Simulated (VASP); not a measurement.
# Ti3Zn (I4/mmm) in VASP: notebook

Runs on Ti3Zn. Level: PBEsol. Tasks: single point.

All numbers are computed with VASP 6.6.1; they aren't measurements. Logs are shortened: lines on timing, memory, paths and dates and some standing lists are left out, and cuts for length are marked.

### 1 The cell of the first run

It takes space group I4/mmm (No. 139, tetragonal). The conventional cell has a = 3.860 Å, b = 3.860 Å, c = 8.241 Å, α = 90.00°, β = 90.00°, γ = 90.00°. Ti (site symmetry -4m2) has 8 Ti at 2.73 to 2.82 Å and 4 Zn at 2.82 Å within 3.6 Å. Ti (site symmetry 4/mmm) has 4 Zn at 2.73 Å and 8 Ti at 2.82 Å within 3.6 Å. Within 3.6 Å of Zn (site symmetry 4/mmm) lie 12 Ti at 2.73 to 2.82 Å.

### 2 Single point, PBEsol

The input, INCAR:

```
ALGO     = Normal         # electronic algorithm
EDIFF    = 1E-6           # SCF threshold, eV
ENCUT    = 520            # plane-wave cutoff, eV
GGA      = PS             # functional
ISIF     = 2              # what is computed and relaxed
ISMEAR   = -1             # smearing method
LASPH    = True           # aspherical terms in the spheres
LCHARG   = False          # write CHGCAR
LREAL    = False          # projectors in reciprocal space
LWAVE    = False          # write WAVECAR
NBANDS   = 32             # bands
NELM     = 100            # most SCF steps
PREC     = Accurate       # precision mode
SIGMA    = 0.05           # smearing width, eV
```

The input, KPOINTS:

```
k-points
0
Gamma
  8 8 8
```

The input, POSCAR:

```
Ti3Zn
1.0
   -1.9300428583      1.9300428583      4.1203465784
    1.9300428583     -1.9300428583      4.1203465784
    1.9300428583      1.9300428583     -4.1203465784
Ti Zn
3 1
Direct
    0.7500000000      0.2500000000      0.5000000000
    0.2500000000      0.7500000000      0.5000000000
    0.5000000000      0.5000000000      0.0000000000
    0.0000000000      0.0000000000      0.0000000000
```

Potentials or basis: VASP PAW PBE potentials, release 64 (Ti_sv, Zn).

Started as:

```console
$ cat potpaw_PBE.64/Ti_sv/POTCAR potpaw_PBE.64/Zn/POTCAR > POTCAR
$ mpirun -np 1 vasp_std > vasp.out
```

OUTCAR:

```text
EDIFF = 1E-6
   ENCUT = 520
   GGA = PS
   ISIF = 2
   ISMEAR = -1
   LASPH = True
   LREAL = False
   NELM = 100
   PREC = Accurate

 ion  position               nearest neighbor table
   1  0.750  0.250  0.500-   2 2.73   2 2.73   2 2.73   2 2.73   4 2.82   3 2.82   4 2.82   4 2.82
                             3 2.82   3 2.82   4 2.82   3 2.82
   2  0.250  0.750  0.500-   1 2.73   1 2.73   1 2.73   1 2.73   4 2.82   3 2.82   4 2.82   3 2.82
                             4 2.82   4 2.82   3 2.82   3 2.82
   3  0.500  0.500  0.000-   4 2.73   4 2.73   4 2.73   4 2.73   2 2.82   1 2.82   2 2.82   1 2.82
                             2 2.82   2 2.82   1 2.82   1 2.82
   4  0.000  0.000  0.000-   3 2.73   3 2.73   3 2.73   3 2.73   2 2.82   1 2.82   2 2.82   2 2.82
                             1 2.82   1 2.82   2 2.82   1 2.82

  LATTYP: Found a body centered tetragonal cell.
 ALAT       =     3.8600857166
 C/A-ratio  =     2.1348471930

  Lattice vectors:

 A1 = (  -1.9300428583,   1.9300428583,   4.1203465784)
 A2 = (   1.9300428583,  -1.9300428583,   4.1203465784)
 A3 = (   1.9300428583,   1.9300428583,  -4.1203465784)

Analysis of symmetry for initial positions (statically):
=====================================================================
 Subroutine PRICEL returns:
 Original cell was already a primitive cell.

 Routine SETGRP: Setting up the symmetry group for a
 body centered tetragonal supercell.

 Subroutine GETGRP returns: Found 16 space group operations
 (whereof 16 operations were pure point group operations)
 out of a pool of 16 trial point group operations.

The static configuration has the point symmetry D_4h.

Analysis of symmetry for dynamics (positions and initial velocities):
=====================================================================
 Subroutine PRICEL returns:
 Original cell was already a primitive cell.

 Routine SETGRP: Setting up the symmetry group for a
 body centered tetragonal supercell.

 Subroutine GETGRP returns: Found 16 space group operations
 (whereof 16 operations were pure point group operations)
 out of a pool of 16 trial point group operations.

The dynamic configuration has the point symmetry D_4h.

 Subroutine INISYM returns: Found 16 space group operations
 (whereof 16 operations are pure point group operations),
 and found     1 'primitive' translations

----------------------------------------------------------------------------------------

                                     Primitive cell

  volume of cell :      61.3942

  direct lattice vectors                    reciprocal lattice vectors
[... 93 lines left out ...]
   EDIFFG = 0.1E-04   stopping-criterion for IOM
   NSW    =      0    number of steps for IOM
   IBRION =     -1    ionic relax: 0-MD 1-quasi-New 2-CG
   NFREE  =      0    steps in history (QN), initial steepest desc. (CG)
   ISIF   =      2    stress and relaxation
   ISYM   =      2    0-nonsym 1-usesym 2-fastsym
   POTIM  = 0.5000    time-step for ionic-motion
   TEBEG  =    0.0;   TEEND  =   0.0 temperature during run
   PSTRESS=    0.0 pullay stress
   NELECT =      48.0000    total number of electrons
   NUPDOWN=      -1.0000    fix difference up-down
   EMIN   =  10.00;   EMAX   =-10.00  energy-range for DOS
   EFERMI =   0.00;   METHOD = LEGACY
   ISMEAR =    -1;   SIGMA  =   0.05  broadening in eV -4-tet -1-fermi 0-gaus
   EFERMI_NEDOS =   21; number of points for ismear=-14 and -15
   IALGO  =     38    algorithm
   IMIX   =      4    mixing-type and parameters
     AMIX     =   0.40;   BMIX     =  1.00
     AMIX_MAG =   1.60;   BMIX_MAG =  1.00
  volume/ion in A,a.u.               =      15.35       103.58
  Fermi-wavevector in a.u.,A,eV,Ry     =   1.508155  2.850000 30.946887  2.274532
  Thomas-Fermi vector in A             =   2.618647
   LORBIT       =      0    0 simple, 1 ext, 2 COOP (PROOUT), +10 PAW based schemes
   GGA     = PS    functional components
   LHFCALC =     F    Hartree Fock is set to
   AEXX    =    0.0000 exact exchange contribution
   IVDW    =     0    specifies the selected vdW correction
   LEPSILON=     F    determine dielectric tensor
   LRPA    =     F    only Hartree local field effects (RPA)
 non-spin polarized calculation
  energy-cutoff  :      520.00
  volume of cell :       61.39
 maximum number of plane-waves:      1668
 NGX is ok and might be reduce to    40
   NGX = 19   NGY = 19   NGZ = 19

 number of electron      47.9999995 magnetization

 Free energy of the ion-electron system (eV)
  ---------------------------------------------------
  ext. energy  EPLUGINS =         0.00000000
  ---------------------------------------------------
  free energy    TOTEN  =       -27.11150978 eV

  energy without entropy =      -27.08327150  energy(sigma->0) =      -27.09739064

 E-fermi :   7.5732     XC(G=0): -12.1095

 val. band max:        7.5585514086   @ k =  -0.3750   0.3750   0.1250
 cond. band min:       7.5772823245   @ k =  -0.1250   0.1250   0.1250
 fundamental gap:      0.0187309159
 Fermi energy:         7.5731886047

 k-point     1 :       0.0000    0.0000    0.0000
  band No.  band energies     occupation
      1     -48.6897      2.00000
      2     -48.5214      2.00000
      3     -48.4482      2.00000
      4     -25.2813      2.00000
      5     -25.1761      2.00000
      6     -25.1761      2.00000
[... 829 lines left out ...]
     31      10.2261      0.00000
     32      10.5418      0.00000

 [... further k-points ...]

------------------------ aborting loop because EDIFF is reached ----------------------------------------

  FORCE on cell =-STRESS in cart. coord.  units (eV):
  Direction    XX          YY          ZZ          XY          YZ          ZX
  --------------------------------------------------------------------------------------
  -------------------------------------------------------------------------------------
  Total        0.8658037      0.8658037      0.4075741      0.0000000      0.0000000      0.0000000
  in kB       22.5944820     22.5944820     10.6362734      0.0000000      0.0000000      0.0000000
  external PRESSURE =      18.6084125 kB  Pullay stress =       0.0000000 kB

 VOLUME and BASIS-vectors are now :
 -----------------------------------------------------------------------------
  energy-cutoff  :      520.00
  volume of cell :       61.39
      direct lattice vectors                 reciprocal lattice vectors
    -1.930042858  1.930042858  4.120346578     0.000000000  0.259061605  0.121349015
     1.930042858 -1.930042858  4.120346578     0.259061605  0.000000000  0.121349015
     1.930042858  1.930042858 -4.120346578     0.259061605  0.259061605  0.000000000

 POSITION                                       TOTAL-FORCE (eV/Angst)
 -----------------------------------------------------------------------------------
      0.00000      1.93004      2.06017         0.000000      0.000000     -0.000000
      1.93004      0.00000      2.06017         0.000000      0.000000      0.000000
      0.00000      0.00000      4.12035        -0.000000     -0.000000      0.000000
      0.00000      0.00000      0.00000        -0.000000     -0.000000      0.000000
 -----------------------------------------------------------------------------------
    total drift:                               -0.000000     -0.000000      0.000000

  FREE ENERGIE OF THE ION-ELECTRON SYSTEM (eV)
  ---------------------------------------------------
  free  energy   TOTEN  =       -27.1115097822 eV

  energy  without entropy=      -27.0832715038  energy(sigma->0) =      -27.09739064
```

Wall time 2.7 min (1 thread of Intel Xeon Platinum 8259CL at 2.50GHz (Skylake/Cascade Lake), shared host); peak memory 0.29 GiB.

Results:

| Quantity | Value |
| --- | --- |
| Free energy | -27.1115 eV |
| Pressure | 1.9 GPa |
| Band gap on the k mesh | zero (bands 24 and 25 overlap by 0.39 eV) |

Levels at points of the mesh, in eV from the Fermi level:
| k point | band 21 | band 22 | band 23 | band 24 | band 25 | band 26 | band 27 | band 28 |
| --- | --- | --- | --- | --- | --- | --- | --- | --- |
| (0.00, 0.00, 0.00) | -0.94 | -0.77 | -0.77 | 0.22 | 0.56 | 0.56 | 1.57 | 2.17 |
| (0.50, 0.00, 0.00) | -1.03 | -0.92 | -0.49 | -0.30 | 0.91 | 0.92 | 1.13 | 1.41 |
| (0.50, 0.50, 0.00) | -1.37 | -1.11 | -0.34 | -0.11 | 0.48 | 0.68 | 0.79 | 1.48 |
| (0.50, 0.50, 0.50) | -0.92 | -0.87 | -0.87 | -0.74 | 0.80 | 1.73 | 2.15 | 2.15 |

Caveat: the PAW data sets were made with another functional, which shifts forces and pressure a little.

### 3 Single point, PBEsol

This run uses another cell than the first one, of 15.83 Å³/atom.

The input, INCAR:

```
SYSTEM = Ti3Zn
  ALGO = Normal
  EDIFF = 1E-6
  ENCUT = 520
  GGA = PS
  ISIF = 2
  ISMEAR = -1
  LASPH = .True.
  LCHARG = .False.
  LREAL = .False.
  LWAVE = .False.
  NBANDS = 32
  NELM = 60
  PREC = Accurate
  SIGMA = 0.05
```

The input, KPOINTS:

```
k-points
0
Gamma
  8 8 8
  0 0 0
```

The input, POSCAR:

```
Ti3Zn
1.0
   -1.9501489184      1.9501489184      4.1632699443
    1.9501489184     -1.9501489184      4.1632699443
    1.9501489184      1.9501489184     -4.1632699443
Ti Zn
3 1
Direct
    0.7500000000      0.2500000000      0.5000000000
    0.2500000000      0.7500000000      0.5000000000
    0.5000000000      0.5000000000      0.0000000000
    0.0000000000      0.0000000000      0.0000000000
```

Potentials or basis: VASP PAW PBE potentials, release 64 (Ti_sv, Zn).

Started as:

```console
$ cat potpaw_PBE.64/Ti_sv/POTCAR potpaw_PBE.64/Zn/POTCAR > POTCAR
$ mpirun -np 1 vasp_std > vasp.out
```

Wall time 2.5 min (1 thread of Intel Xeon Platinum 8259CL at 2.50GHz (Skylake/Cascade Lake), shared host); peak memory 0.3 GiB.

It converged, with:

| Quantity | Value |
| --- | --- |
| Free energy | -27.1118 eV |
| Pressure | -1.9 GPa |
| Band gap on the k mesh | zero (bands 24 and 25 overlap by 0.37 eV) |

Stress tensor (GPa, compression positive):
```
-1.51  0.00  0.00
 0.00 -1.51  0.00
 0.00  0.00 -2.54
```

Levels at points of the mesh, in eV from the Fermi level:
| k point | band 22 | band 23 | band 24 | band 25 | band 26 | band 27 |
| --- | --- | --- | --- | --- | --- | --- |
| (0.00, 0.00, 0.00) | -0.73 | -0.73 | 0.22 | 0.54 | 0.54 | 1.49 |
| (0.50, 0.00, 0.00) | -0.86 | -0.51 | -0.28 | 0.88 | 0.90 | 1.09 |
| (0.50, 0.50, 0.00) | -1.06 | -0.36 | -0.09 | 0.48 | 0.61 | 0.78 |
| (0.50, 0.50, 0.50) | -0.82 | -0.82 | -0.69 | 0.79 | 1.67 | 2.09 |

Caveat: the PAW data sets were made with another functional, which shifts forces and pressure a little.

### 4 Single point, PBEsol

This run uses another cell than the first one, of 16.32 Å³/atom.

The input, INCAR:

```
SYSTEM = Ti3Zn
PREC = Accurate ; ENCUT = 520
EDIFF = 1E-6 ; ISMEAR = -1
SIGMA = 0.05 ; LREAL = .False.
LASPH = .True. ; NELM = 100
ALGO = Normal ; ISIF = 2
LWAVE = .False. ; LCHARG = .False.
GGA = PS ; NBANDS = 32
```

The input, KPOINTS:

```
regular mesh
0
Gamma
  8 8 8
  0 0 0
```

The input, POSCAR:

```
Ti3Zn
1.0
   -1.9698487257      1.9698487257      4.2053260226
    1.9698487257     -1.9698487257      4.2053260226
    1.9698487257      1.9698487257     -4.2053260226
Ti Zn
3 1
Direct
    0.7500000000      0.2500000000      0.5000000000
    0.2500000000      0.7500000000      0.5000000000
    0.5000000000      0.5000000000      0.0000000000
    0.0000000000      0.0000000000      0.0000000000
```

Started as:

```console
$ cat potpaw_PBE.64/Ti_sv/POTCAR potpaw_PBE.64/Zn/POTCAR > POTCAR
$ mpirun -np 1 vasp_std > vasp.out
```

Wall time 2.7 min (1 thread of Intel Xeon Platinum 8259CL at 2.50GHz (Skylake/Cascade Lake), shared host); peak memory 0.29 GiB.

It converged, with:

- Free energy: -27.0705 eV
- Pressure: -5.0 GPa
- Band gap on the k mesh: zero (bands 24 and 25 overlap by 0.35 eV)

Stress tensor (GPa, compression positive):
```
-4.72  0.00  0.00
 0.00 -4.72  0.00
 0.00  0.00 -5.61
```

Levels at points of the mesh, in eV from the Fermi level:
| k point | band 21 | band 22 | band 23 | band 24 | band 25 | band 26 | band 27 | band 28 |
| --- | --- | --- | --- | --- | --- | --- | --- | --- |
| (0.00, 0.00, 0.00) | -0.85 | -0.70 | -0.70 | 0.22 | 0.53 | 0.53 | 1.41 | 2.02 |
| (0.50, 0.00, 0.00) | -0.93 | -0.81 | -0.52 | -0.27 | 0.84 | 0.89 | 1.06 | 1.33 |
| (0.50, 0.50, 0.00) | -1.37 | -1.00 | -0.37 | -0.07 | 0.47 | 0.54 | 0.77 | 1.40 |
| (0.50, 0.50, 0.50) | -0.86 | -0.78 | -0.78 | -0.65 | 0.78 | 1.62 | 2.03 | 2.03 |

Caveat: the cell stands under tension; the PAW data sets were made with another functional, which shifts forces and pressure a little.

### 5 Overview

| cell | gap on the mesh (eV) | pressure (GPa) |
| --- | --- | --- |
| a = 4.942 Å, angles 134.0, 134.0, 67.0°, 4 atoms | none | 1.9 |
| a = 4.994 Å, angles 134.0, 134.0, 67.0°, 4 atoms | none | -1.9 |
| a = 5.044 Å, angles 134.0, 134.0, 67.0°, 4 atoms | none | -5.0 |

Alike in all rows: task single point; level PBEsol; potentials or basis VASP PAW PBE potentials, release 64 (Ti_sv, Zn); no spin polarisation; k mesh 8 × 8 × 8; cutoff (eV) 520; smearing fermi-dirac 0.05 eV.

Caveats: the PAW data sets were made with another functional, which shifts forces and pressure a little; the cell stands under tension (at least some runs).

Absolute energies hang on the potentials; compare differences alone.
